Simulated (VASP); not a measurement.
## Relaxed cell of YSi2Ru2: a test of cutoff and mesh

How far does the relaxed cell of YSi2Ru2 depend on cutoff and k mesh? The starting structure is a measured crystal structure from the Crystallography Open Database. The first relaxation on each setting starts from this cell expanded by 3 % in volume.

Method: Kohn-Sham DFT with plane waves and PAW; PBEsol, in VASP 6.6.1.

The database entry behind the starting cell has ideal inner coordinates that were not refined, so it need not match the best structure at ambient conditions.

### Step 1. Set-up

Symmetry: I4/mmm, No. 139, tetragonal system. Conventional cell: a = 4.156 Å, b = 4.156 Å, c = 9.537 Å, α = 90.00°, β = 90.00°, γ = 90.00°. Nearest to Ru lie 4 Si at 2.40 Å and 4 Ru at 2.94 Å and 4 Y at 3.16 Å. Nearest to Y lie 8 Ru at 3.16 Å and 10 Si at 3.17 to 3.58 Å. Si has 1 Si at 2.38 Å and 4 Ru at 2.40 Å and 5 Y at 3.17 to 3.58 Å nearest. Farther neighbours are not listed.

### Step 2. Reference relaxation

This run starts from the cell of an earlier relaxation, which isn't shown; the restart sets up the plane waves anew.

Contents of INCAR:

```
SYSTEM = YSi2Ru2
PREC = Accurate
ENCUT = 450
EDIFF = 1E-06
NELM = 100
ISMEAR = 1
SIGMA = 0.15
LREAL = .FALSE.
ALGO = Normal
GGA = PS
NBANDS = 29
LORBIT = 11
LWAVE = .FALSE.
LCHARG = .FALSE.
KPAR = 4
IBRION = 2
NSW = 50
ISIF = 3
EDIFFG = -0.004
```

Contents of POSCAR:

```
YSi2Ru2
1.0
   -2.0687700356      2.0687700356      4.7510269854
    2.0687700356     -2.0687700356      4.7510269854
    2.0687700356      2.0687700356     -4.7510269854
Ru Y Si
2 1 2
Direct
    0.2500000000      0.7500000000      0.5000000000
    0.7500000000      0.2500000000      0.5000000000
    0.0000000000      0.0000000000      0.0000000000
    0.6313422544      0.6313422544      0.0000000000
    0.3686577456      0.3686577456      0.0000000000
```

Contents of KPOINTS:

```
Automatic mesh
0
Gamma
10 10 10
0 0 0
```

The projector-augmented-wave data sets are Ru_pv, Y_sv and Si (PBE family, release 64).

Command:

```console
mpirun -np 4 vasp_std
```

What it wrote:

```text
[banner, memory and clock lines left out]
running    4 mpi-ranks, on    1 nodes
 distrk:  each k-point on    1 cores,    4 groups
 distr:  one band on    1 cores,    1 groups

 POSCAR found type information on POSCAR RuY Si
 POSCAR found :  3 types and       5 ions
|                                                                             |
|               ----> ADVICE to this user running VASP <----                  |
|                                                                             |
|     You enforced a specific xc type in the INCAR file but a different       |
|     [... a line on the potential file left out ...]
|     I HOPE YOU KNOW WHAT YOU ARE DOING!                                     |
|                                                                             |

 LDA part: xc-table for (Slater+PW92), standard interpolation
 POSCAR, INCAR and KPOINTS ok, starting setup
 FFT: planning ... GRIDC
 FFT: planning ... GRID_SOFT
 FFT: planning ... GRID
 WAVECAR not read
 entering main loop
       N       E                     dE             d eps       ncg     rms          rms(c)
DAV:   1     0.363129035990E+03    0.36313E+03   -0.24304E+04  6108   0.144E+03
DAV:   2    -0.292434075357E+02   -0.39237E+03   -0.37912E+03  6386   0.411E+02
DAV:   3    -0.453146087711E+02   -0.16071E+02   -0.15539E+02  8205   0.736E+01
DAV:   4    -0.458260815188E+02   -0.51147E+00   -0.51027E+00  8683   0.104E+01
DAV:   5    -0.458334530191E+02   -0.73715E-02   -0.73694E-02  7599   0.130E+00    0.350E+01
DAV:   6    -0.437633644183E+02    0.20701E+01   -0.82965E+00  6714   0.184E+01    0.192E+01
DAV:   7    -0.435647503485E+02    0.19861E+00   -0.37707E+00  8716   0.105E+01    0.159E+01
DAV:   8    -0.433144545119E+02    0.25030E+00   -0.17856E+00  6979   0.835E+00    0.547E+00
DAV:   9    -0.433056765242E+02    0.87780E-02   -0.13269E-01  6956   0.224E+00    0.978E-01
DAV:  10    -0.433049301404E+02    0.74638E-03   -0.69477E-03  8353   0.420E-01    0.275E-01
DAV:  11    -0.433049184393E+02    0.11701E-04   -0.10178E-03  7309   0.218E-01    0.617E-02
DAV:  12    -0.433048896119E+02    0.28827E-04   -0.15685E-04  7107   0.882E-02    0.297E-02
DAV:  13    -0.433048900817E+02   -0.46986E-06   -0.21847E-05  7797   0.278E-02    0.147E-02
DAV:  14    -0.433048897370E+02    0.34471E-06   -0.85221E-07  4715   0.590E-03
   1 F= -.43304890E+02 E0= -.43305136E+02  d E =-.433049E+02
 curvature:   0.00 expect dE= 0.000E+00 dE for cont linesearch  0.000E+00
 trial: gam= 0.00000 g(F)=  0.346E-06 g(S)=  0.690E-05 ort = 0.000E+00 (trialstep = 0.100E+01)
 search vector abs. value=  0.725E-05
 bond charge predicted
       N       E                     dE             d eps       ncg     rms          rms(c)
DAV:   1    -0.433050263032E+02   -0.13622E-03   -0.22066E-03  6466   0.395E-01    0.112E-01
DAV:   2    -0.433049720195E+02    0.54284E-04   -0.15018E-03  6909   0.290E-01    0.776E-02
DAV:   3    -0.433048896523E+02    0.82367E-04   -0.31048E-04  6868   0.134E-01    0.140E-02
DAV:   4    -0.433048882526E+02    0.13997E-05   -0.28249E-05  9030   0.283E-02    0.159E-02
DAV:   5    -0.433048886969E+02   -0.44429E-06   -0.20391E-06  5999   0.746E-03
   2 F= -.43304889E+02 E0= -.43305134E+02  d E =0.104013E-05
 trial-energy change:    0.000001  1 .order   -0.000002   -0.000007    0.000002
 step:   0.7519(harm=  0.7519)  dis= 0.00007  next Energy=   -43.304892 (dE=-0.272E-05)
 reached required accuracy - stopping structural energy minimisation
```

It took 2 min on 4 MPI ranks of AMD EPYC 7R43, shared host; peak memory 1.5 GiB.

The logs omit lines about the potential files and the build; timing stands in the text.

OUTCAR, selected parts (step 2):

```text
ion  position               nearest neighbor table
   1  0.250  0.750  0.500-   5 2.36   4 2.36   5 2.36   4 2.36   2 2.93   2 2.93   2 2.93   2 2.93
                             3 3.15   3 3.15   3 3.15   3 3.15
   2  0.750  0.250  0.500-   5 2.36   4 2.36   5 2.36   4 2.36   1 2.93   1 2.93   1 2.93   1 2.93
                             3 3.15   3 3.15   3 3.15   3 3.15
   3  0.000  0.000  0.000-   2 3.15   1 3.15   1 3.15   2 3.15   1 3.15   2 3.15   2 3.15   1 3.15
                             4 3.18   5 3.18   4 3.18   5 3.18   4 3.18   5 3.18   5 3.18   4 3.18
   4  0.631  0.631  0.000-   1 2.36   2 2.36   1 2.36   2 2.36   5 2.50   3 3.18   3 3.18   3 3.18
                             3 3.18   3 3.50
   5  0.369  0.369  0.000-   1 2.36   2 2.36   1 2.36   2 2.36   4 2.50   3 3.18   3 3.18   3 3.18
                             3 3.18   3 3.50

  LATTYP: Found a body centered tetragonal cell.
 ALAT       =     4.1375400712
 C/A-ratio  =     2.2965466938

 Subroutine GETGRP returns: Found 16 space group operations
 (whereof 16 operations were pure point group operations)

The static configuration has the point symmetry D_4h.

 Found    102 irreducible k-points:

   k-points           NKPTS =    102   k-points in BZ     NKDIM =    102   number of bands    NBANDS=     29

   dimension x,y,z NGX =    40 NGY =   40 NGZ =   40
   dimension x,y,z NGXF=    80 NGYF=   80 NGZF=   80

   ENCUT  =  450.0 eV  33.07 Ry    5.75 a.u.   9.65  9.65  9.65*2*pi/ulx,y,z

   NELECT =      47.0000    total number of electrons

 k-points in reciprocal lattice and weights: Automatic mesh
   0.00000000  0.00000000  0.00000000       0.001
   0.10000000 -0.00000000  0.00000000       0.008
   0.20000000 -0.00000000  0.00000000       0.008
   0.30000000  0.00000000  0.00000000       0.008
   0.40000000  0.00000000  0.00000000       0.008
   0.50000000  0.00000000  0.00000000       0.004
   0.10000000  0.10000000  0.00000000       0.008
   0.20000000  0.10000000  0.00000000       0.016
   0.30000000  0.10000000  0.00000000       0.016
[...]
-0.40000000 -0.40000000  0.40000000       0.002
   0.50000000  0.50000000  0.50000000       0.001

 average (electrostatic) potential at core
       1 -70.3148       2 -70.3148       3 -31.5079       4 -79.8505       5 -79.8505

 E-fermi :   8.5285

 k-point     1 :       0.0000    0.0000    0.0000
  band No.  band energies     occupation
    ...
     20       7.7507      2.00000
     21       8.0786      2.00019
     22       8.1927      2.00687
     23       8.1927      2.00687
     24       8.3272      2.06730
     25       8.6206      0.14777
     26      10.0603     -0.00000
     27      11.6328      0.00000
     28      11.8731      0.00000
     29      11.8731      0.00000

 k-point     2 :       0.1000   -0.0000    0.0000
  band No.  band energies     occupation
    ...
     20       7.5474      2.00000
     21       8.0701      2.00014
     22       8.0848      2.00024
     23       8.2128      2.01124
     24       8.3152      2.06188
     25       8.6854     -0.05853
     26      10.1481     -0.00000
     27      11.0151     -0.00000
     28      11.5358      0.00000
     29      12.6644      0.00000

 k-point     3 :       0.2000   -0.0000    0.0000
  band No.  band energies     occupation
    ...
     20       7.5589      2.00000
     21       7.7606      2.00000
     22       7.9298      2.00000
     23       8.0033      2.00001
     24       8.3047      2.05598
     25       9.0649     -0.00001
     26      10.1442     -0.00000
     27      10.7544     -0.00000
     28      11.3110     -0.00000
     29      13.6593      0.00000

  Total        0.0155935      0.0155935      0.0042867      0.0000000      0.0000000      0.0000000
  in kB        0.3072828      0.3072828      0.0844731      0.0000000      0.0000000      0.0000000
  external PRESSURE =       0.2330129 kB  Pullay stress =       0.0000000 kB

  energy-cutoff  :      450.00
  volume of cell :       81.30
      direct lattice vectors                 reciprocal lattice vectors
    -2.068651064  2.068651064  4.749863579     0.000000000  0.241703402  0.105266181
     2.068651064 -2.068651064  4.749863579     0.241703402  0.000000000  0.105266181
     2.068651064  2.068651064 -4.749863579     0.241703402  0.241703402  0.000000000

 POSITION                                       TOTAL-FORCE (eV/Angst)
 -----------------------------------------------------------------------------------
      2.06865      0.00000      2.37493        -0.000000     -0.000000      0.000000
      0.00000      2.06865      2.37493        -0.000000     -0.000000     -0.000000
      0.00000      0.00000      0.00000        -0.000000     -0.000000     -0.000000
      2.06865      2.06865      1.24762        -0.000000     -0.000000     -0.002473
      0.00000      0.00000      3.50224         0.000000      0.000000      0.002473
 -----------------------------------------------------------------------------------
    total drift:                                0.000000     -0.000000     -0.000000

  FREE ENERGIE OF THE ION-ELECTRON SYSTEM (eV)
  ---------------------------------------------------
  free  energy   TOTEN  =       -43.3048886969 eV

  energy  without entropy=      -43.3056246955  energy(sigma->0) =      -43.30513403

 reached required accuracy - stopping structural energy minimisation

 total charge
# of ion       s       p       d       f       tot
--------------------------------------------------
    1        0.361   6.291   6.226   0.000  12.879
    2        0.361   6.291   6.226   0.000  12.879
    3        2.188   6.367   0.950   0.044   9.549
    4        0.759   0.937   0.000   0.000   1.696
    5        0.759   0.937   0.000   0.000   1.696
--------------------------------------------------
tot          4.429  20.824  13.403   0.044  38.700

[... 3 further parts left out ...]
```

This run has no spin polarisation. Its electron count is odd, so without a moment it is a metal by construction. The PAW data sets were made with PBE, which is usual practice but a small mismatch for other functionals. The run keeps the 16 symmetry operations of its start, so it cannot find a distortion of lower symmetry.

The reference relaxation ends at 16.261 Å³ an atom.

### Step 3. Relaxation with a cutoff of 250 eV

Against step 2 the input has ENCUT = 250. This run starts from the cell of an earlier relaxation, which isn't shown; the restart sets up the plane waves anew.

INCAR: that of step 2 with these lines changed.

```diff
@@ -2,3 +2,3 @@
 PREC = Accurate
-ENCUT = 450
+ENCUT = 250
 EDIFF = 1E-06
```

Contents of POSCAR:

```
YSi2Ru2
1.0
   -2.0637933784      2.0637933784      4.7366731941
    2.0637933784     -2.0637933784      4.7366731941
    2.0637933784      2.0637933784     -4.7366731941
Ru Y Si
2 1 2
Direct
    0.2500000000      0.7500000000      0.5000000000
    0.7500000000      0.2500000000      0.5000000000
    0.0000000000      0.0000000000      0.0000000000
    0.6308558126      0.6308558126      0.0000000000
    0.3691441874      0.3691441874      0.0000000000
```

KPOINTS is that of step 2.

Command:

```console
mpirun -np 4 vasp_std
```

What it wrote:

```text
[banner, memory and clock lines left out]
running    4 mpi-ranks, on    1 nodes
[...]
[... a notice as in an earlier step ...]

 LDA part: xc-table for (Slater+PW92), standard interpolation
 POSCAR, INCAR and KPOINTS ok, starting setup
[...]
entering main loop
       N       E                     dE             d eps       ncg     rms          rms(c)
DAV:   1     0.235870714536E+03    0.23587E+03   -0.17927E+04  6892   0.934E+02
DAV:   2    -0.346953299401E+02   -0.27057E+03   -0.25958E+03  6847   0.313E+02
DAV:   3    -0.454198127875E+02   -0.10724E+02   -0.10399E+02  7932   0.551E+01
DAV:   4    -0.457438852907E+02   -0.32407E+00   -0.32351E+00  8493   0.782E+00
[...]
DAV:  12    -0.432445146276E+02    0.29569E-04   -0.16380E-04  7170   0.854E-02    0.297E-02
DAV:  13    -0.432445148671E+02   -0.23944E-06   -0.21013E-05  7938   0.242E-02    0.148E-02
DAV:  14    -0.432445145666E+02    0.30052E-06   -0.75133E-07  4448   0.513E-03
   1 F= -.43244515E+02 E0= -.43244708E+02  d E =-.432445E+02
[... from here on, the cycles between the ionic steps are left out ...]
   2 F= -.43240351E+02 E0= -.43240546E+02  d E =0.416398E-02
   3 F= -.43245730E+02 E0= -.43245924E+02  d E =-.121527E-02
   4 F= -.43245827E+02 E0= -.43246006E+02  d E =-.975656E-04
   5 F= -.43245829E+02 E0= -.43246005E+02  d E =-.996569E-04
[...]
reached required accuracy - stopping structural energy minimisation
```

Run time: 3 min. Hardware: 4 MPI ranks; peak memory 0.89 GiB; 12 min of CPU time.

Parts of OUTCAR (step 3):

```text
  Total       -0.0133177     -0.0133177      0.0141404      0.0000000     -0.0000000      0.0000000
  in kB       -0.2657776     -0.2657776      0.2821945      0.0000000     -0.0000000      0.0000000
  external PRESSURE =      -0.0831203 kB  Pullay stress =       0.0000000 kB

 POSITION                                       TOTAL-FORCE (eV/Angst)
 -----------------------------------------------------------------------------------
      2.06091      0.00000      2.36273        -0.000000     -0.000000      0.000000
      0.00000      2.06091      2.36273        -0.000000     -0.000000      0.000000
      0.00000      0.00000      0.00000        -0.000000     -0.000000      0.000000
      0.00000      0.00000      5.96032         0.000000      0.000000     -0.002929
      0.00000      0.00000      3.49062        -0.000000     -0.000000      0.002929
 -----------------------------------------------------------------------------------
    total drift:                                0.000000      0.000000      0.000000

  FREE ENERGIE OF THE ION-ELECTRON SYSTEM (eV)
  ---------------------------------------------------
  free  energy   TOTEN  =       -43.2458294897 eV

  energy  without entropy=      -43.2463564794  energy(sigma->0) =      -43.24600515

[... 2 parts as in an earlier step ...]

[... 2 further parts left out ...]
[key lines of the parts left out:]
E-fermi :   8.6784
```

With a cutoff of 250 eV the cell ends at 16.057 Å³ an atom, -1.26 % from the reference.

### Step 4. Relaxation with a 6×6×6 mesh

Against step 2 the input has a 6×6×6 mesh. This run starts from the cell of an earlier relaxation, which isn't shown; the restart sets up the plane waves anew.

INCAR: that of step 3 with these lines changed.

```diff
@@ -2,3 +2,3 @@
 PREC = Accurate
-ENCUT = 250
+ENCUT = 450
 EDIFF = 1E-06
```

Contents of POSCAR:

```
YSi2Ru2
1.0
   -2.0671566141      2.0671566141      4.7528005001
    2.0671566141     -2.0671566141      4.7528005001
    2.0671566141      2.0671566141     -4.7528005001
Ru Y Si
2 1 2
Direct
    0.2500000000      0.7500000000      0.5000000000
    0.7500000000      0.2500000000      0.5000000000
    0.0000000000      0.0000000000      0.0000000000
    0.6309954393      0.6309954393      0.0000000000
    0.3690045607      0.3690045607      0.0000000000
```

Contents of KPOINTS:

```
Automatic mesh
0
Gamma
6 6 6
0 0 0
```

Command:

```console
mpirun -np 4 vasp_std
```

What it wrote:

```text
[... set-up lines as in an earlier step ...]
 entering main loop
       N       E                     dE             d eps       ncg     rms          rms(c)
DAV:   1     0.360688576726E+03    0.36069E+03   -0.24401E+04  1764   0.145E+03
DAV:   2    -0.293589954499E+02   -0.39005E+03   -0.37684E+03  1865   0.410E+02
DAV:   3    -0.453333711457E+02   -0.15974E+02   -0.15489E+02  2452   0.733E+01
DAV:   4    -0.458325637713E+02   -0.49919E+00   -0.49836E+00  2546   0.101E+01
[...]
DAV:  12    -0.433256927128E+02    0.30513E-04   -0.19426E-04  2122   0.958E-02    0.331E-02
DAV:  13    -0.433256916359E+02    0.10769E-05   -0.19882E-05  2243   0.281E-02    0.115E-02
DAV:  14    -0.433256913213E+02    0.31463E-06   -0.14517E-06  1539   0.812E-03
   1 F= -.43325691E+02 E0= -.43327889E+02  d E =-.433257E+02
[...]
reached required accuracy - stopping structural energy minimisation
```

Elapsed: 54 s, on 4 MPI ranks; peak memory 1 GiB; 3.5 min of CPU time.

[end of part 1 of 2]

[Lines on the potential files, build, host, timing and source positions are cut from VASP's logs without a mark.]

[Logs are printed without paths, hosts, clocks, repeated set-up lines and the standing remarks that a program may print on its own settings, such as how far it seeks lower states.]

[Hosts, paths, dates, database ids (printed as entryN), source tags and the programs' standing remarks are cut or masked in the printed files.]
